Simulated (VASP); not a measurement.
Write the native input for VASP 6.6.1 that does the following.

| Property | Result |
| --- | --- |
| Task | single point |
| Functional | PBEsol |
| Potentials or basis | VASP PAW PBE potentials, release 64 (Cr_pv, Ni, Sb) |
| Cutoff | 520 eV |
| k mesh | 6 × 6 × 4 |
| Occupations | fermi-dirac, width 0.1 eV |
| Spin | collinear spin, ferromagnetic start |
| Starting moments | [3.0, 1.5, 0.0, 0.0] μB |
| Dipole correction | no |
| Further INCAR settings | ALGO = Normal; EDIFF = 1e-07; NBANDS = 28 |

The structure of CrNiSb2 lies in POSCAR:

```
CrNiSb2
1.0
    4.0271620000      0.0000000000      0.0000000000
   -2.0135810000      3.4876250000      0.0000000000
    0.0000000000      0.0000000000      5.4440780000
Cr Ni Sb
1 1 2
Direct
    0.0000000000      0.0000000000      0.0000000000
    0.0000000000      0.0000000000      0.5000000000
    0.3333333333      0.6666666667      0.2698480000
    0.6666666667      0.3333333333      0.7301520000
```

The input as run:

INCAR

```
SYSTEM = CrNiSb2
PREC = Accurate
ENCUT = 520
EDIFF = 1E-7
ISMEAR = -1
SIGMA = 0.1
LREAL = .False.
LASPH = .True.
NELM = 150
ALGO = Normal
ISIF = 2
LWAVE = .False.
LCHARG = .False.
ISPIN = 2
MAGMOM = 3 1.5 0 0
LORBIT = 11
LMAXMIX = 4
GGA = PS
NBANDS = 28
```

KPOINTS

```
Automatic mesh
0
Gamma
  6 6 4
  0 0 0
```

Potentials or basis: VASP PAW PBE potentials, release 64 (Cr_pv, Ni, Sb).

Run with:

```sh
$ cat potpaw_PBE.64/Cr_pv/POTCAR potpaw_PBE.64/Ni/POTCAR potpaw_PBE.64/Sb/POTCAR > POTCAR
$ mpirun -np 1 vasp_std > vasp.out
```

It gave:

The pressure is -4.6 GPa and the largest force is 0.079 eV/Å. The net moment is 3.15 μB per cell and the site moments are Cr +2.94; Ni +0.13; Sb -0.06 μB. The valence electrons inside the program's atomic spheres are Cr 10.69; Ni 9.33; Sb 2.44.

Caveat: the PAW data sets were made with another functional, which shifts forces and pressure a little; only a ferromagnetic start was run, and an antiferromagnetic order may lie lower in energy.

Wall time 52 s on 1 thread of Intel(R) Xeon(R) 6975P-C (Granite Rapids) (shared host), peak memory 0.26 GiB.
